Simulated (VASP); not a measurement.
# InGa15As16 (a cell with a defect) in VASP: further runs

InGa15As16 (a cell with a defect) is run at these levels: PBE; tasks: single point.

Program: VASP 6.6.1. These are calculated values, not measurements. Logs are shortened: lines on timing, memory, paths and dates and some standing lists are left out, and cuts for length are marked.

**1. The cell of the first run**

The cell holds a defect, 32 atoms: a = 9.812 Å, b = 9.812 Å, c = 9.812 Å, α = 109.47°, β = 109.47°, γ = 109.47°.

**2. Single point, PBE**

Contents of INCAR:

```
SYSTEM = InGa15As16
PREC     = Accurate       ! precision mode
ENCUT    = 400            ! plane-wave cutoff, eV
EDIFF    = 1E-6           ! SCF threshold, eV
ISMEAR   = -1             ! smearing method
SIGMA    = 0.01           ! smearing width, eV
LREAL    = Auto         
LASPH    = .TRUE.         ! aspherical terms in the spheres
NELM     = 120            ! most SCF steps
ALGO     = Normal         ! electronic algorithm
ISIF     = 2              ! what is computed and relaxed
LWAVE    = .FALSE.        ! write WAVECAR
LCHARG   = .TRUE.         ! write CHGCAR
GGA      = PE             ! functional
LELF     = .TRUE.         ! ELF
LVHAR    = .TRUE.       
NBANDS   = 166            ! bands
NELECT   = 289.0        
GGA_COMPAT= .FALSE.
```

Contents of KPOINTS:

```
Automatic mesh
0
Gamma
  1 1 1
  0.25 0.25 0.25
```

Contents of POSCAR:

```
InGa15As16
1.0
   -5.6649742041      5.6649742041     -5.6649742041
    5.6649742041      5.6649742041      5.6649742041
    5.6649742041     -5.6649742041     -5.6649742041
Ga In As
15 1 16
Direct
   -0.0014068922     -0.0011211058     -0.0042725563
   -0.0018159009      0.2510137875      0.7518879985
   -0.0018297589      0.5031632391      0.5001147927
   -0.0015249216      0.7465347823      0.2476157529
    0.2507422847     -0.0011396268      0.7522269922
    0.2504248402      0.5029922952      0.2474994568
    0.2507585304      0.7509012088     -0.0000490317
    0.5027027954     -0.0014341186      0.5001267800
    0.5024488800      0.2508556669      0.2474745856
    0.5031135180      0.5033425038      0.0045844633
    0.5028096244      0.7553674606      0.7520524049
    0.7461358086     -0.0010461480      0.2480654425
    0.7509538848      0.2508832383      0.0002743937
    0.7548733075      0.5031970904      0.7521974885
    0.7508545622      0.7511060863      0.5000202220
    0.2507378597      0.2509485850      0.5002145221
   -0.0001781044      0.0003123038      0.7479308872
   -0.0137904781      0.2510800562      0.4999754642
   -0.0001854168      0.4989721262      0.2493687006
    0.0029250671      0.7521676761      0.0010578724
    0.2505684775     -0.0136999633      0.4999686508
    0.2505654633      0.2510647984      0.2356492421
    0.2506080073      0.5017673699     -0.0014186174
    0.2505970522      0.7497743818      0.7509379008
    0.4983556177      0.0001266379      0.2492442835
    0.5018777439      0.2510626128     -0.0011837430
    0.5151945543      0.5156238562      0.7646448876
    0.5015455195      0.7494953155      0.4997481202
    0.7518939956      0.0029155283      0.0014116919
    0.7492791304      0.2509276035      0.7510835604
    0.7490491147      0.5018039537      0.4998419746
    0.7521108194      0.7524763626      0.2522701631
```

Potentials or basis: VASP PAW PBE potentials, release 64 (Ga_d, In_d, As).

Run with:

```bash
$ cat potpaw_PBE.64/Ga_d/POTCAR potpaw_PBE.64/In_d/POTCAR potpaw_PBE.64/As/POTCAR > POTCAR
$ mpirun -np 1 vasp_std > vasp.out
```

OUTCAR:

```text
SYSTEM = InGa15As16
   PREC = Accurate
   ENCUT = 400
   EDIFF = 1E-6
   ISMEAR = -1
   LREAL = Auto
   LASPH = .TRUE.
   NELM = 120
   ISIF = 2
   GGA = PE
   NELECT = 289.0

 ion  position               nearest neighbor table
   1  0.999  0.999  0.996-  22 2.44  17 2.44  20 2.45  29 2.45
   2  0.998  0.251  0.752-  18 2.44  30 2.44  17 2.45  23 2.45
   3  0.998  0.503  0.500-  18 2.44  31 2.44  19 2.45  24 2.45
   4  0.998  0.747  0.248-  21 2.44  19 2.44  32 2.45  20 2.45
   5  0.251  0.999  0.752-  21 2.44  24 2.44  17 2.45  26 2.45
   6  0.250  0.503  0.247-  22 2.44  23 2.44  19 2.45  28 2.45
[... 24 lines left out ...]
  31  0.749  0.502  0.500-   3 2.44  15 2.44  14 2.45   9 2.45
  32  0.752  0.752  0.252-  10 2.44  15 2.44  12 2.45   4 2.45

  LATTYP: Found a body centered cubic cell.
 ALAT       =    11.3299484082

  Lattice vectors:

 A1 = (  -5.6649742041,   5.6649742041,  -5.6649742041)
 A2 = (   5.6649742041,   5.6649742041,   5.6649742041)
 A3 = (   5.6649742041,  -5.6649742041,  -5.6649742041)

Analysis of symmetry for initial positions (statically):
=====================================================================
 Subroutine PRICEL returns:
 Original cell was already a primitive cell.

 Routine SETGRP: Setting up the symmetry group for a
 body centered cubic supercell.

 Subroutine GETGRP returns: Found  1 space group operations
 (whereof  1 operations were pure point group operations)
 out of a pool of 48 trial point group operations.

The static configuration has the point symmetry C_1 .

Analysis of symmetry for dynamics (positions and initial velocities):
=====================================================================
 Subroutine PRICEL returns:
 Original cell was already a primitive cell.

 Routine SETGRP: Setting up the symmetry group for a
 body centered cubic supercell.

 Subroutine GETGRP returns: Found  1 space group operations
 (whereof  1 operations were pure point group operations)
 out of a pool of 48 trial point group operations.

The dynamic configuration has the point symmetry C_1 .

 Subroutine INISYM returns: Found  1 space group operations
 (whereof  1 operations are pure point group operations),
 and found     1 'primitive' translations

----------------------------------------------------------------------------------------
[... 132 lines left out ...]
   NSW    =      0    number of steps for IOM
   IBRION =     -1    ionic relax: 0-MD 1-quasi-New 2-CG
   NFREE  =      0    steps in history (QN), initial steepest desc. (CG)
   ISIF   =      2    stress and relaxation
   ISYM   =      2    0-nonsym 1-usesym 2-fastsym
   POTIM  = 0.5000    time-step for ionic-motion
   TEBEG  =    0.0;   TEEND  =   0.0 temperature during run
   PSTRESS=    0.0 pullay stress
   NELECT =     289.0000    total number of electrons
   NUPDOWN=      -1.0000    fix difference up-down
   EMIN   =  10.00;   EMAX   =-10.00  energy-range for DOS
   EFERMI =   0.00;   METHOD = LEGACY
   ISMEAR =    -1;   SIGMA  =   0.01  broadening in eV -4-tet -1-fermi 0-gaus
   EFERMI_NEDOS =   21; number of points for ismear=-14 and -15
   IALGO  =     38    algorithm
   IMIX   =      4    mixing-type and parameters
     AMIX     =   0.40;   BMIX     =  1.00
     AMIX_MAG =   1.60;   BMIX_MAG =  1.00
  volume/ion in A,a.u.               =      22.72       153.36
  Fermi-wavevector in a.u.,A,eV,Ry     =   1.203620  2.274513 19.710786  1.448702
  Thomas-Fermi vector in A             =   2.339369
   LORBIT       =      0    0 simple, 1 ext, 2 COOP (PROOUT), +10 PAW based schemes
   GGA     = PE    functional components
   LHFCALC =     F    Hartree Fock is set to
   AEXX    =    0.0000 exact exchange contribution
   IVDW    =     0    specifies the selected vdW correction
   LEPSILON=     F    determine dielectric tensor
   LRPA    =     F    only Hartree local field effects (RPA)
 non-spin polarized calculation
  energy-cutoff  :      400.00
  volume of cell :      727.20
 maximum number of plane-waves:     13172
 NGX is ok and might be reduce to    64
   NGX = 31   NGY = 31   NGZ = 31

 number of electron     289.0000030 magnetization

 Free energy of the ion-electron system (eV)
  ---------------------------------------------------
  ext. energy  EPLUGINS =         0.00000000
  ---------------------------------------------------
  free energy    TOTEN  =      -123.22180207 eV

  energy without entropy =     -123.19477934  energy(sigma->0) =     -123.20829070

 E-fermi :   5.4637     XC(G=0):  -9.5978

 val. band max:        3.4912740852   @ k =   0.2500   0.2500   0.2500
 cond. band min:       5.4791402262   @ k =   0.2500   0.2500   0.2500
 fundamental gap:      1.9878661411
 Fermi energy:         5.4637281246

 k-point     1 :       0.2500    0.2500    0.2500
  band No.  band energies     occupation
      1     -10.8291      2.00000
      2     -10.8258      2.00000
      3     -10.8254      2.00000
      4     -10.8252      2.00000
      5     -10.8241      2.00000
      6     -10.8238      2.00000
[... 148 lines left out ...]
    155       6.3088      0.00000
    156       6.3098      0.00000
 [bands above 156 left out]

------------------------ aborting loop because EDIFF is reached ----------------------------------------

  FORCE on cell =-STRESS in cart. coord.  units (eV):
  Direction    XX          YY          ZZ          XY          YZ          ZX
  --------------------------------------------------------------------------------------
  -------------------------------------------------------------------------------------
  Total       31.7545568     31.7254755     31.7588731     -0.1152603      0.0307626      0.0392839
  in kB       69.9620999     69.8980276     69.9716096     -0.2539432      0.0677766      0.0865508
  external PRESSURE =      69.9439124 kB  Pullay stress =       0.0000000 kB

 VOLUME and BASIS-vectors are now :
 -----------------------------------------------------------------------------
  energy-cutoff  :      400.00
  volume of cell :      727.20
      direct lattice vectors                 reciprocal lattice vectors
    -5.664974204  5.664974204 -5.664974204     0.000000000  0.088261655 -0.088261655
     5.664974204  5.664974204  5.664974204     0.088261655  0.088261655  0.000000000
     5.664974204 -5.664974204 -5.664974204     0.088261655  0.000000000 -0.088261655

 POSITION                                       TOTAL-FORCE (eV/Angst)
 -----------------------------------------------------------------------------------
      5.64239      5.67486     -5.63915        -0.006233      0.000236      0.009089
      0.02673      2.81725     -8.49213         0.007384     -0.009005     -0.002518
      0.02894      5.67188     -5.63734         0.005092      0.000374      0.003626
     -0.02450      8.48270     -2.82997        -0.001168     -0.003607     -0.000807
      8.49942      2.81762     -0.02328         0.001626     -0.007111     -0.001052
      2.83287      2.86601      0.02871         0.003171      0.004496      0.001836
[... 24 lines left out ...]
      1.43095      4.25446     -4.23223        -0.004774      0.000973     -0.006231
      1.43117      7.09434     -1.42703        -0.002896     -0.008036      0.002234
 -----------------------------------------------------------------------------------
    total drift:                                0.000190      0.021274      0.007596

  FREE ENERGIE OF THE ION-ELECTRON SYSTEM (eV)
  ---------------------------------------------------
  free  energy   TOTEN  =      -123.2218020680 eV

  energy  without entropy=     -123.1947793386  energy(sigma->0) =     -123.20829070
```

OSZICAR:

```text
N       E                     dE             d eps       ncg     rms          rms(c)
DAV:   1     0.328186674032E+04    0.32819E+04   -0.10060E+05   340   0.210E+03
DAV:   2     0.529003339154E+03   -0.27529E+04   -0.26991E+04   372   0.606E+02
DAV:   3    -0.501278506384E+02   -0.57913E+03   -0.53923E+03   384   0.210E+02
DAV:   4    -0.122490756881E+03   -0.72363E+02   -0.70330E+02   408   0.673E+01
DAV:   5    -0.126289657040E+03   -0.37989E+01   -0.37476E+01   416   0.177E+01    0.137E+01
DAV:   6    -0.123572053608E+03    0.27176E+01   -0.63784E+00   480   0.132E+01    0.731E+00
DAV:   7    -0.123178926914E+03    0.39313E+00   -0.36517E+00   392   0.658E+00    0.222E+00
DAV:   8    -0.123196555534E+03   -0.17629E-01   -0.54442E-01   376   0.667E+00    0.927E-01
DAV:   9    -0.123217097292E+03   -0.20542E-01   -0.16905E-01   384   0.259E+00    0.477E-01
DAV:  10    -0.123218828242E+03   -0.17309E-02   -0.37963E-02   408   0.154E+00    0.381E-01
DAV:  11    -0.123220982984E+03   -0.21547E-02   -0.15639E-02   416   0.183E+00    0.194E-01
DAV:  12    -0.123221663669E+03   -0.68069E-03   -0.64914E-03   424   0.654E-01    0.397E-02
DAV:  13    -0.123221775648E+03   -0.11198E-03   -0.17723E-03   480   0.241E-01    0.484E-02
DAV:  14    -0.123221787021E+03   -0.11373E-04   -0.31963E-04   384   0.175E-01    0.169E-02
DAV:  15    -0.123221793138E+03   -0.61171E-05   -0.10099E-04   432   0.102E-01    0.754E-03
DAV:  16    -0.123221802312E+03   -0.91738E-05   -0.84783E-05   352   0.483E-02    0.913E-03
DAV:  17    -0.123221802068E+03    0.24366E-06   -0.97125E-06   272   0.411E-02
   1 F= -.12322180E+03 E0= -.12320829E+03  d E =-.270227E-01
```

stdout:

```text
POSCAR found type information on POSCAR GaInAs
 POSCAR found :  3 types and      32 ions
 scaLAPACK will be used
 LDA part: xc-table for (Slater+PW92), standard interpolation
 POSCAR, INCAR and KPOINTS ok, starting setup
 FFT: planning ... GRIDC
 FFT: planning ... GRID_SOFT
 FFT: planning ... GRID
 WAVECAR not read
 entering main loop
 the old and the new charge density differ
 old charge density:   288.00000 new  289.00000
    0.137E+01
```

Wall time 6.6 min (1 thread of Intel Xeon 8259CL, shared host); peak memory 0.61 GiB.

What came out:

```
Free energy   : -123.2218 eV
Largest force : 0.020 eV/Å
```

Forces on the atoms (eV/Å):
```
Ga  -0.006  0.000  0.009
Ga   0.007 -0.009 -0.003
Ga   0.005  0.000  0.004
Ga  -0.001 -0.004 -0.001
Ga   0.002 -0.007 -0.001
Ga   0.003  0.004  0.002
Ga   0.004  0.001 -0.002
Ga  -0.003  0.002 -0.001
Ga  -0.001  0.004 -0.004
Ga   0.003 -0.001  0.001
Ga   0.005 -0.001 -0.002
Ga  -0.001 -0.003  0.006
Ga   0.002  0.000  0.000
Ga  -0.003  0.002 -0.006
Ga   0.003 -0.001  0.001
In  -0.002  0.005 -0.001
As   0.001 -0.005 -0.005
As  -0.007  0.014 -0.009
As  -0.018 -0.006  0.004
As   0.002 -0.003  0.003
As   0.010  0.014  0.007
As   0.012 -0.009 -0.012
As   0.004  0.001 -0.002
As  -0.002  0.000 -0.008
As  -0.003  0.001  0.005
As   0.002 -0.001  0.000
As  -0.012 -0.006  0.016
As  -0.001  0.002 -0.004
As  -0.002  0.006  0.010
As   0.004  0.006 -0.001
As  -0.005  0.001 -0.006
As  -0.003 -0.008  0.002
```

Levels at points of the mesh, in eV from the Fermi level:
| k point | band 141 | band 142 | band 143 | band 144 | band 145 | band 146 | band 147 | band 148 |
| --- | --- | --- | --- | --- | --- | --- | --- | --- |
| (0.25, 0.25, 0.25) | -2.09 | -1.97 | -1.97 | -1.97 | 0.02 | 0.02 | 0.02 | 0.12 |

Caveat: the k points lie up to 0.78 Å⁻¹ apart, too coarse for converged energies and pressures of a metal; the cell carries a net charge on a neutralising background, which shifts energy and pressure; the cell is charged against a uniform background, so pressure and absolute levels hang on convention; spin-orbit coupling is left out, which moves the levels of the heavy elements.

[end of part 1 of 2]
